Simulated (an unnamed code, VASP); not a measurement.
## Al37N36 (start site: Al_i (6-fold void)) in two plane-wave programs

Aim: how closely do two programs agree when they are given the same cell, functional and k mesh? Of the first pair: The structure shown is the start of the unnamed-code relaxation below; VASP solves that cell, so the two are compared at the walk's first step.

Calculated with the unnamed code; plane waves, with VASP 6.6.1 beside it; r2SCAN.

### 1. Starting point

The cell holds 73 atoms: 37 Al and 36 N. Its edges and angles: a = 9.320 Å, b = 9.320 Å, c = 9.956 Å, α = 90.0°, β = 90.0°, γ = 120.0°. It derives from AlN (AlN (P6_3mc)). Nearest the centre at fractional (0.768, 0.717, 0.095): Al37 at 0.05 Å, Al36 at 1.78 Å, Al33 at 1.82 Å, N72 at 1.83 Å, Al32 at 1.83 Å, N67 at 1.85 Å, N71 at 1.87 Å, Al17 at 2.77 Å. The cell carries charge +3.

Coordinates:

```xyz
73
Lattice="9.3196 0.0000 0.0000 -4.6598 8.0710 0.0000 0.0000 0.0000 9.9565" Properties=species:S:1:pos:R:3 pbc="T T T"
Al    1.5515    0.9386    2.4578
Al   -0.0027    1.7469    4.9921
Al    1.5256    0.8605    7.4838
Al    0.0057    1.8429    0.0018
Al   -0.0048    3.6330    2.4659
Al   -1.5478    4.4707    5.0222
Al   -0.0484    3.5923    7.4749
Al   -1.5208    4.4513    0.0158
Al   -1.5990    6.2596    2.4758
Al   -3.1006    7.1248    4.9787
Al   -1.5734    6.2662    7.4190
Al   -3.1137    7.1269    0.0105
Al    4.6446    0.9413    2.5020
Al    3.0594    1.7791    4.9827
Al    4.6449    0.8746    7.4211
Al    3.1216    1.7624    0.0322
Al    3.1561    3.5807    2.4865
Al    1.5315    4.5288    4.9778
Al    3.1493    3.6122    7.4573
Al    1.5484    4.4431    0.0246
Al    1.5302    6.2431    2.4570
Al    0.0408    7.1514    4.9565
Al    1.5433    6.3215    7.4420
Al    0.0046    7.2146    9.9234
Al    7.8137    0.9038    2.4994
Al    6.2247    1.8327    4.9454
Al    7.7947    0.8590    7.4470
Al    6.2289    1.7713    9.9106
Al    6.2164    3.5590    2.4439
Al    4.6541    4.4745    5.0231
Al    6.2455    3.6229    7.4504
Al    4.6217    4.4624    9.9282
Al    4.6148    6.2873    2.5046
Al    3.1472    7.2012    4.9637
Al    4.6471    6.2685    7.5109
Al    3.1452    7.1434    0.0034
Al    3.8130    5.7562    0.9100
N     1.5139    0.9060    4.3554
N    -0.0488    1.7944    1.8847
N     1.5688    0.8675    9.4005
N    -0.0093    1.7448    6.8679
N     0.0236    3.6304    4.3932
N    -1.5983    4.4677    1.8811
N     0.0464    3.5744    9.3496
N    -1.5158    4.5079    6.8967
N    -1.5645    6.2371    4.4121
N    -3.1430    7.2076    1.8883
N    -1.5248    6.3032    9.3311
N    -3.0657    7.1726    6.8451
N     4.6708    0.9440    4.3727
N     3.1358    1.7975    1.8553
N     4.6394    0.8543    9.3799
N     3.0805    1.8198    6.9077
N     3.1061    3.5458    4.4130
N     1.5467    4.4346    1.8906
N     3.1047    3.5620    9.4063
N     1.5971    4.4611    6.8662
N     1.5259    6.2470    4.3561
N    -0.0046    7.1983    1.9393
N     1.5748    6.3131    9.3354
N     0.0211    7.1883    6.9170
N     7.7699    0.8707    4.4273
N     6.2516    1.7861    1.8648
N     7.7749    0.8479    9.3695
N     6.2264    1.8195    6.8333
N     6.2576    3.6093    4.3801
N     4.7030    4.4915    1.9196
N     6.1917    3.5461    9.3439
N     4.6961    4.5015    6.9035
N     4.7010    6.2933    4.3613
N     3.0764    7.2130    1.9049
N     4.7045    6.2887    9.3824
N     3.1008    7.1790    6.9234
```

### 2. The unnamed code: relaxation, r2SCAN

The unnamed code runs on its PAW soft_1 files.

The two programs are compared at the cell with which this relaxation starts, whose forces are those of its first step.

File input.yaml:

```yaml
crystal:
  lattice:
    - [3.10652185, 3.0e-08, 0.0]
    - [-1.55326095, 2.69032682, 0.0]
    - [0.0, 0.0, 4.97823886]
  atoms:
    - { symbol: Al, position: [0.66666667, 0.33333333, 0.49920333] }
    - { symbol: Al, position: [0.33333333, 0.66666667, 0.99920333] }
    - { symbol: "N", position: [0.66666667, 0.33333333, 0.88079667] }
    - { symbol: "N", position: [0.33333333, 0.66666667, 0.38079667] }
  supercell: [3, 3, 2]
  defects:
    - { interstitial: { symbol: Al, position: [0.768304, 0.717485, 0.095] } }
total_charge: 3
basis:
  ecutwfc: 500
  xc_grid: 2
hamiltonian:
  xc: r2scan
  pseudopotentials: { kind: paw, paw: { folder: soft_1 } }
kpoints:
  mp_grid: { grid: [1, 1, 1], shift: [0.25, 0.25, 0.25] }
scf:
  occupations: { method: fixed }
  max_iter: 80
output:
  forces: true
  charged_corrections: { epsilon: [4.49, 4.49, 4.72], static_epsilon: [8.15, 8.15, 9.65] }
relax:
  f_tol: 0.02
  max_steps: 80
  random_displacement: { amplitude: 0.05, seed: 9111 }
checkpoint:
  write: "../qp3.relax.run"
  compress: false
  write_wavefunctions: true
  write_every: 100000
```

Command:

```bash
$ dft run input.yaml --threads 4 --pin off --max-ram 7536MiB --backend cpu --events-out ev --progress --plain --runs-dir out
```

Numbers of over 12 decimals in the logs are rounded to 6 here.

The program printed:

```text
Engine: dft, aarch64-unknown-linux-gnu
Pseudopotentials: kind: paw
Pseudopotential: Al, paw, valence charge 3, recommended cutoff 500 eV (meta_gga), soft_1/Al.paw
Pseudopotential: N, paw, valence charge 5, recommended cutoff 500 eV (meta_gga), soft_1/N.paw
Functional definition: r2SCAN
  parameter k0 = 0.174
  parameter k1 = 0.065
  parameter a1 = 4.9479
  exchange = r2scan_x(k0 = k0, k1 = k1, a1 = a1)
  correlation = r2scan_c
Crystal: 73 atoms, lattice volume = 748.907 Å³
Basis set: ecut = 500 eV, 18913 PW (Γ), exchange–correlation on 144×144×150 points (8 copies of the dense FFT grid, shifted against one another)
Bands: 217, of which v1, the nominal top of the filled ones, is band 144 counted from 1 (143 counted from 0)
Symmetry: 1 space group operations
k-points: 1
Non-local potential: Al, projectors of the file, l = 0: 2, l = 1: 2, l = 2: 1
Non-local potential: N, projectors of the file, l = 0: 2, l = 1: 2, l = 2: 1
PAW form: soft (Blöchl's): semilocal exchange-correlation on the pseudo side does not see the compensation charge
PAW frozen core: Al, regenerated for the run's functional (the file was generated under x = pbe(κ = 0.804, μ = 0.219515), c = pbe(β = 0.066725))
PAW frozen core: N, regenerated for the run's functional (the file was generated under x = pbe(κ = 0.804, μ = 0.219515), c = pbe(β = 0.066725))
PAW one-centre angular grid: Al, 302 points (default); XC on 160 Gauss nodes
PAW one-centre angular grid: N, 302 points (default); XC on 160 Gauss nodes
Initial density: superposition of atomic densities (chi_scale 0.1, normalization cell, long waves kept (reshape's long-wave potential 0.16 eV rms))
Initial wavefunctions: pseudopotential atomic-orbital guess
Functional: x = r2scan, c = r2scan; τ floored in thin density (d = 2e-4 eV/Å³)
SCF iter   1: F=—  HF=-34020.206017 eV  |F-HF|=—  |Δ(HF+E_count)|=         —  Δρ=1.44e-1  dr2=1.93e2  dr2_τ=2.06e1  ethr=3.10e-3  ⟨swp⟩=5.0  Hψ=746  notcnv=0  defer=71
preconditioner: auto → Resta (q_TF=auto, 2.327 Å⁻¹)  ε∞=3.3  [insulator: Δε(μ)=3.343 eV  Ē_g=15.260 eV  n_scr=156 (ndim 8)  ℏωp=23.0 eV  f_vac=0.000  ε∞_Penn≈3.3]
SCF iter   2: F=—  HF=-33971.154643 eV  |F-HF|=—  |Δ(HF+E_count)|=    4.91e1  Δρ=4.84e-2  dr2=1.22e1  dr2_τ=4.49e0  ethr=3.10e-3  ⟨swp⟩=4.0  Hψ=486  notcnv=0  defer=71
SCF iter   3: F=—  HF=-33974.898150 eV  |F-HF|=—  |Δ(HF+E_count)|=    3.74e0  Δρ=2.52e-2  dr2=3.22e0  dr2_τ=1.67e-1  ethr=3.10e-3  ⟨swp⟩=3.0  Hψ=371  notcnv=0  defer=71
SCF iter   4: F=—  HF=-33975.197581 eV  |F-HF|=—  |Δ(HF+E_count)|=   2.99e-1  Δρ=3.88e-3  dr2=1.15e-1  dr2_τ=1.66e-2  ethr=1.12e-3  ⟨swp⟩=3.0  Hψ=294  notcnv=0  defer=71
SCF iter   5: F=—  HF=-33975.182353 eV  |F-HF|=—  |Δ(HF+E_count)|=   1.52e-2  Δρ=1.36e-3  dr2=1.25e-2  dr2_τ=2.21e-3  ethr=3.99e-5  ⟨swp⟩=3.0  Hψ=370  notcnv=0  defer=71
SCF iter   6: F=—  HF=-33975.181451 eV  |F-HF|=—  |Δ(HF+E_count)|=   9.02e-4  Δρ=3.17e-4  dr2=6.78e-4  dr2_τ=6.79e-5  ethr=4.33e-6  ⟨swp⟩=2.0  Hψ=294  notcnv=0  defer=71
SCF iter   7: F=—  HF=-33975.181192 eV  |F-HF|=—  |Δ(HF+E_count)|=   2.59e-4  Δρ=1.18e-4  dr2=1.06e-4  dr2_τ=1.39e-5  ethr=2.35e-7  ⟨swp⟩=2.0  Hψ=289  notcnv=0  defer=71
SCF iter   8: F=-33975.181182 eV  HF=-33975.181184 eV  |F-HF|=2.71e-6  |Δ(HF+E_count)|=   7.45e-6  Δρ=3.24e-5  dr2=7.03e-6  dr2_τ=1.16e-6  ethr=3.47e-9  ⟨swp⟩=2.0  Hψ=654  notcnv=0
SCF 1 converged in 8 iterations: F = -33975.181182 eV  dr2 = 7.03e-6
  greatest PAW one-centre occupation: 0.815 electrons in one spin orbital (limit 2), on the N atom at site 70 (counted from 0), in its partial waves of l = 0
relax step   1: F+E_penalty+E_count = -33975.18118170 eV  Δ(F+E_penalty+E_count) = +0.000e0 eV  max|allowed force component| = 1.521e1 eV/Å  Δτ_max = 0.0000 Å  (8 SCF iters, dr2 threshold 1.00e-5 eV, accepted)
Initial density: handed on by an earlier stage of this run
Initial wavefunctions: those handed on with the density
iter 1 solved again at ethr=1.82e-4 eV; its pass at ethr=3.10e-3 eV (dr2=5.23e-1 eV) is discarded
SCF iter   1: F=—  HF=-33985.534197 eV  |F-HF|=—  |Δ(HF+E_count)|=         —  Δρ=8.48e-3  dr2=5.24e-1  dr2_τ=9.36e-1  ethr=1.82e-4  ⟨swp⟩=1.0  Hψ=727  notcnv=0  defer=70
preconditioner: auto → Resta (q_TF=auto, 2.327 Å⁻¹)  ε∞=3.6  [insulator: Δε(μ)=3.315 eV  Ē_g=14.175 eV  n_scr=156 (ndim 8)  ℏωp=23.0 eV  f_vac=0.000  ε∞_Penn≈3.6]
SCF iter   2: F=—  HF=-33985.477152 eV  |F-HF|=—  |Δ(HF+E_count)|=   5.70e-2  Δρ=4.33e-3  dr2=1.22e-1  dr2_τ=6.88e-3  ethr=1.82e-4  ⟨swp⟩=2.0  Hψ=257  notcnv=0  defer=71
SCF iter   3: F=—  HF=-33985.472803 eV  |F-HF|=—  |Δ(HF+E_count)|=   4.35e-3  Δρ=1.55e-3  dr2=1.72e-2  dr2_τ=2.89e-3  ethr=4.24e-5  ⟨swp⟩=2.0  Hψ=258  notcnv=0  defer=71
SCF iter   4: F=—  HF=-33985.471941 eV  |F-HF|=—  |Δ(HF+E_count)|=   8.63e-4  Δρ=3.40e-4  dr2=8.08e-4  dr2_τ=4.24e-5  ethr=5.98e-6  ⟨swp⟩=2.0  Hψ=352  notcnv=0  defer=71
[...]
--- Charged-cell corrections in eV (Makov–Payne, q = +3.000 e, ε = [8.150, 8.150, 9.650]) ---
  F (periodic)     = -33990.720807  (uncorrected; the corrections below are reported, never added to it)
  E_corr1          = +2.364997  (monopole, q²α_M/2ε̄L, of the cell on which ε is isotropic)
  F Makov-Payne    = -33988.355809  (F + E_corr1; no measured alignment; for a localised charge, not one spread in a band: unchecked)
  no potential alignment in this run, which stands beside a crystal: run the host's input off dft write-host-input, and read the two finished runs by dft place-levels (neither reads a slab, a wire or a sheet, whose cell leaves a vacuum)
--- Band table (eV) ---
  k-point 0: bands = [... 140 lower, 6.7104, 6.7799, 6.8147, 6.9125, 12.5376, 12.8338, 12.9225, 13.1223, ... 69 higher]
--- Relaxed structure (9 steps of the walk, 8 accepted, 0 SCFs on fresh bases) ---
  F+E_penalty+E_count = -33990.72080688 eV   max|allowed force component| = 1.089e-2 eV/Å
  atoms:
    - { symbol: Al, position: [0.224327, 0.110990, 0.251971] }
    - { symbol: Al, position: [0.113252, 0.222040, 0.496691] }
    - { symbol: N, position: [0.224310, 0.110989, 0.441391] }
    - { symbol: N, position: [0.113333, 0.221947, 0.189325] }
    - { symbol: Al, position: [0.223416, 0.111888, 0.750594] }
    - { symbol: Al, position: [0.113072, 0.222189, 0.999591] }
    - { symbol: N, position: [0.223215, 0.112062, 0.941718] }
    - { symbol: N, position: [0.113464, 0.221809, 0.686392] }
    - { symbol: Al, position: [0.223241, 0.444481, 0.248647] }
    - { symbol: Al, position: [0.113269, 0.557054, 0.496594] }
    - { symbol: N, position: [0.226276, 0.446277, 0.437602] }
    - { symbol: N, position: [0.113230, 0.556435, 0.189425] }
    - { symbol: Al, position: [0.217850, 0.441765, 0.742972] }
    - { symbol: Al, position: [0.113086, 0.556628, 0.999625] }
    - { symbol: N, position: [0.210833, 0.438399, 0.934107] }
    - { symbol: N, position: [0.113503, 0.556939, 0.686269] }
    - { symbol: Al, position: [0.224404, 0.778964, 0.251949] }
    - { symbol: Al, position: [0.115544, 0.890665, 0.504565] }
    - { symbol: N, position: [0.224348, 0.779625, 0.441336] }
    - { symbol: N, position: [0.115013, 0.890134, 0.191384] }
    - { symbol: Al, position: [0.223437, 0.777254, 0.750579] }
    - { symbol: Al, position: [0.114167, 0.889942, 1.001792] }
    - { symbol: N, position: [0.223240, 0.777425, 0.941679] }
    - { symbol: N, position: [0.112593, 0.888942, 0.694768] }
    - { symbol: Al, position: [0.556338, 0.110922, 0.251963] }
    - { symbol: Al, position: [0.444624, 0.219763, 0.504590] }
    - { symbol: N, position: [0.555690, 0.110979, 0.441345] }
    - { symbol: N, position: [0.445117, 0.220292, 0.191371] }
    - { symbol: Al, position: [0.558062, 0.111884, 0.750572] }
    - { symbol: Al, position: [0.445349, 0.221146, 1.001780] }
    - { symbol: N, position: [0.557905, 0.112101, 0.941686] }
    - { symbol: N, position: [0.446347, 0.222704, 0.694783] }
    - { symbol: Al, position: [0.549481, 0.429531, 0.262721] }
    - { symbol: Al, position: [0.444599, 0.555195, 0.504374] }
    - { symbol: N, position: [0.556704, 0.444444, 0.447002] }
    - { symbol: N, position: [0.458190, 0.561725, 0.183895] }
    - { symbol: Al, position: [0.556859, 0.444297, 0.748464] }
    - { symbol: Al, position: [0.422357, 0.544148, 0.977508] }
    - { symbol: N, position: [0.561714, 0.454329, 0.946491] }
    - { symbol: N, position: [0.444796, 0.555041, 0.695821] }
    - { symbol: Al, position: [0.549796, 0.785495, 0.262492] }
    - { symbol: Al, position: [0.444693, 0.890573, 0.504476] }
    - { symbol: N, position: [0.556816, 0.778468, 0.446802] }
    - { symbol: N, position: [0.445271, 0.889960, 0.191340] }
    - { symbol: Al, position: [0.556900, 0.778379, 0.748510] }
    - { symbol: Al, position: [0.445380, 0.889907, 1.001704] }
    - { symbol: N, position: [0.561433, 0.773869, 0.946245] }
    - { symbol: N, position: [0.446347, 0.888929, 0.694643] }
[...]
- { symbol: Al, position: [0.780045, 0.555228, 0.504431] }
    - { symbol: N, position: [0.888994, 0.446307, 0.437560] }
    - { symbol: N, position: [0.773743, 0.561578, 0.183885] }
    - { symbol: Al, position: [0.893557, 0.441764, 0.742882] }
    - { symbol: Al, position: [0.791241, 0.544103, 0.976899] }
    - { symbol: N, position: [0.896825, 0.438524, 0.934029] }
    - { symbol: N, position: [0.780206, 0.555028, 0.696056] }
    - { symbol: Al, position: [0.905833, 0.785840, 0.262695] }
    - { symbol: Al, position: [0.780055, 0.890649, 0.504382] }
    - { symbol: N, position: [0.890865, 0.778581, 0.447004] }
    - { symbol: N, position: [0.773613, 0.877130, 0.183885] }
    - { symbol: Al, position: [0.890982, 0.778423, 0.748466] }
    - { symbol: Al, position: [0.791159, 0.912905, 0.977426] }
    - { symbol: N, position: [0.880967, 0.773572, 0.946480] }
    - { symbol: N, position: [0.780208, 0.890467, 0.695862] }
    - { symbol: Al, position: [0.668648, 0.666647, 0.099642] }
```

It took 3.4 min on 4 threads of Arm Neoverse N1, shared host; peak memory 1.6 GiB.

In the SCF lines HF is the Harris–Foulkes energy and dr2 the Hartree energy of the density residual, in eV; the loop may stop once dr2 is under the threshold and the program's other checks hold. Hψ counts applications of the Hamiltonian.

### 3. VASP: single point, r2SCAN, start cell, pair 1

The same cell, functional and mesh now go to VASP, with its own data sets.

Lines of VASP's logs that name or quote its potential files are left out.

File INCAR:

```
SYSTEM = Al37N36
PREC = Accurate
ENCUT = 580
EDIFF = 1E-06
NELM = 120
ISMEAR = 0
SIGMA = 0.01
LREAL = Auto
ALGO = Normal
METAGGA = R2SCAN
LASPH = .TRUE.
NELECT = 288
NBANDS = 200
LORBIT = 11
LWAVE = .FALSE.
LCHARG = .FALSE.
ISIF = 2
ISYM = 0
GGA_COMPAT = .FALSE.
EFERMI = MIDGAP
LMIXTAU = .TRUE.
NCORE = 2
```

File POSCAR:

```
Al37N36
1.0
    9.3195655359      0.0000000860      0.0000000000
   -4.6597828424      8.0709804634      0.0000000000
    0.0000000000      0.0000000000      9.9564777190
Al N
37 36
Direct
    0.2246266512      0.1162897104      0.2468509516
    0.1079291050      0.2164455730      0.5013950858
    0.2170040896      0.1066180231      0.7516551748
    0.1147825766      0.2283348347      0.0001804133
    0.2245457982      0.4501283329      0.2476639902
    0.1108816832      0.5539183264      0.5044134223
    0.2173514636      0.4450873097      0.7507537516
    0.1125734432      0.5515219632      0.0015822143
    0.2162057444      0.7755643828      0.2486639422
    0.1086841471      0.8827623884      0.5000489270
    0.2193625944      0.7763812599      0.7451469495
    0.1074119420      0.8830260491      0.0010563255
    0.5566839856      0.1166326639      0.2512899713
    0.4384930901      0.2204304632      0.5004482650
    0.5525833390      0.1083629128      0.7453568631
    0.4441288671      0.2183649149      0.0032296844
    0.5604786297      0.4436522884      0.2497330954
    0.4448953350      0.5611186872      0.4999530095
    0.5617048847      0.4475593725      0.7489937918
    0.4413955866      0.5505048590      0.0024679693
    0.5509580427      0.7735228676      0.2467773312
    0.4474060326      0.8860586386      0.4978206289
    0.5572209885      0.7832417611      0.7474558986
    0.4474408028      0.8938907725      0.9966753585
    0.8944133600      0.1119858891      0.2510307431
    0.7814573145      0.2270693060      0.4967036677
    0.8895926877      0.1064322888      0.7479525601
    0.7780995580      0.2194657689      0.9953951869
    0.8875033626      0.4409595513      0.2454632119
    0.7765862517      0.5543986822      0.5045017065
    0.8945860577      0.4488759376      0.7482996709
    0.7723633289      0.5528932890      0.9971617755
    0.8846694411      0.7789982831      0.2515518109
    0.7838198995      0.8922329778      0.4985347369
    0.8869710286      0.7766745258      0.7543749117
    0.7800268518      0.8850775894      0.0003432219
    0.7657367436      0.7131964896      0.0913978844
    0.2185715572      0.1122517872      0.4374397375
    0.1059274058      0.2223226780      0.1892978675
    0.2220780826      0.1074844605      0.9441579909
    0.1070958261      0.2161807972      0.6897913292
    0.2274366151      0.4498058194      0.4412384705
    0.1052784742      0.5535467483      0.1889344860
    0.2264166760      0.4428661421      0.9390484531
    0.1166193083      0.5585310249      0.6926871324
    0.2185137610      0.7727815734      0.4431428588
    0.1092729358      0.8930320205      0.1896589390
    0.2268743006      0.7809750016      0.9371839383
    0.1153862839      0.8886866995      0.6874979479
    0.5596690114      0.1169644699      0.4391855356
    0.4478239725      0.2227062709      0.1863437103
    0.5507397524      0.1058521894      0.9420888857
    0.4432806801      0.2254693801      0.6937871198
    0.5529512038      0.4393260482      0.4432272260
    0.4406839948      0.5494464994      0.1898900448
    0.5538106420      0.4413380714      0.9447395219
    0.4477357825      0.5527319737      0.6896235992
    0.5507358304      0.7740027350      0.4375136592
    0.4454392290      0.8918744128      0.1947738000
    0.5600758225      0.7821946764      0.9376204380
    0.4475796590      0.8906344148      0.6947264078
    0.8876549958      0.1078756079      0.4446657869
    0.7814560052      0.2212992512      0.1872927407
    0.8867805063      0.1050598409      0.9410463484
    0.7808159897      0.2254340648      0.6863187156
    0.8950440638      0.4471898971      0.4399216393
    0.7828889838      0.5564942144      0.1927987039
    0.8840626751      0.4393694100      0.9384734505
    0.7827626637      0.5577384251      0.6933658865
    0.8942866539      0.7797387135      0.4380327183
    0.7769460615      0.8936967406      0.1913238852
    0.8943847020      0.7791688942      0.9423369654
    0.7774554828      0.8894825066      0.6953633800
```

File KPOINTS:

```
Points of the shifted mesh
1
Reciprocal
 0.2500000000  0.2500000000  0.2500000000 1
```

PAW data sets: Al and N (PBE family, release 64).

Command:

```bash
$ mpirun -np 8 vasp_std
```

The program printed:

```text
[banner, memory and clock lines left out]
running    8 mpi-ranks, on    1 nodes
[...]
|                                                                             |
|               ----> ADVICE to this user running VASP <----                  |
|                                                                             |
|     You enforced a specific xc type in the INCAR file but a different       |
|     [... a line on the potential file left out ...]
|     I HOPE YOU KNOW WHAT YOU ARE DOING!                                     |
|                                                                             |

 LDA part: xc-table for (None), standard interpolation
 POSCAR, INCAR and KPOINTS ok, starting setup
[...]
entering main loop
       N       E                     dE             d eps       ncg     rms          rms(c)
DAV:   1     0.113003527144E+04    0.11300E+04   -0.14755E+05   400   0.147E+03
DAV:   2    -0.710591706745E+03   -0.18406E+04   -0.17479E+04   496   0.298E+02
DAV:   3    -0.854413371083E+03   -0.14382E+03   -0.14261E+03   488   0.899E+01
DAV:   4    -0.856695544139E+03   -0.22822E+01   -0.22751E+01   472   0.118E+01
DAV:   5    -0.856740497437E+03   -0.44953E-01   -0.44909E-01   480   0.156E+00BRMIX: very serious problems
 the old and the new charge density differ
 old charge density:   291.00000 new  288.00000
    0.530E+01
DAV:   6    -0.731726298828E+03    0.12501E+03   -0.27429E+02   464   0.319E+01    0.238E+01
DAV:   7    -0.705526972159E+03    0.26199E+02   -0.16118E+01   480   0.107E+01    0.137E+01
DAV:   8    -0.731514255143E+03   -0.25987E+02   -0.88876E+00   424   0.977E+00    0.765E+00
DAV:   9    -0.697881384420E+03    0.33633E+02   -0.92127E+00   416   0.845E+00    0.243E+00
[...]
DAV:  22    -0.705196926388E+03   -0.68134E-05   -0.12287E-05   448   0.957E-03    0.156E-02
DAV:  23    -0.705196933791E+03   -0.74033E-05   -0.46323E-06   440   0.680E-03    0.884E-03
DAV:  24    -0.705196934142E+03   -0.35112E-06   -0.20853E-06   296   0.385E-03
   1 F= -.70519693E+03 E0= -.70519693E+03  d E =0.000000E+00
```

Hardware: 8 MPI ranks of AMD EPYC 7R43 (Zen 3), shared host.

Parts of OUTCAR (step 3):

```text
  FREE ENERGIE OF THE ION-ELECTRON SYSTEM (eV)
  ---------------------------------------------------
  free  energy   TOTEN  =      -705.1969341425 eV

  energy  without entropy=     -705.1969341425  energy(sigma->0) =     -705.19693414
```

The cell is charged against a uniform background.

The run ends at a pressure of -0.68 GPa, with forces up to 20 eV/Å.

(Part 1 of 2 ends here.)

[Lines on the potential files, build, host, timing and source positions are cut from VASP's logs without a mark.]

[Logs are printed without paths, hosts, clocks, repeated set-up lines and the standing remarks that a program may print on its own settings, such as how far it seeks lower states.]

[Hosts, paths, dates, database ids (printed as entryN), source tags and the programs' standing remarks are cut or masked in the printed files.]

[VASP runs that did not converge can be left out without a line of their own.]
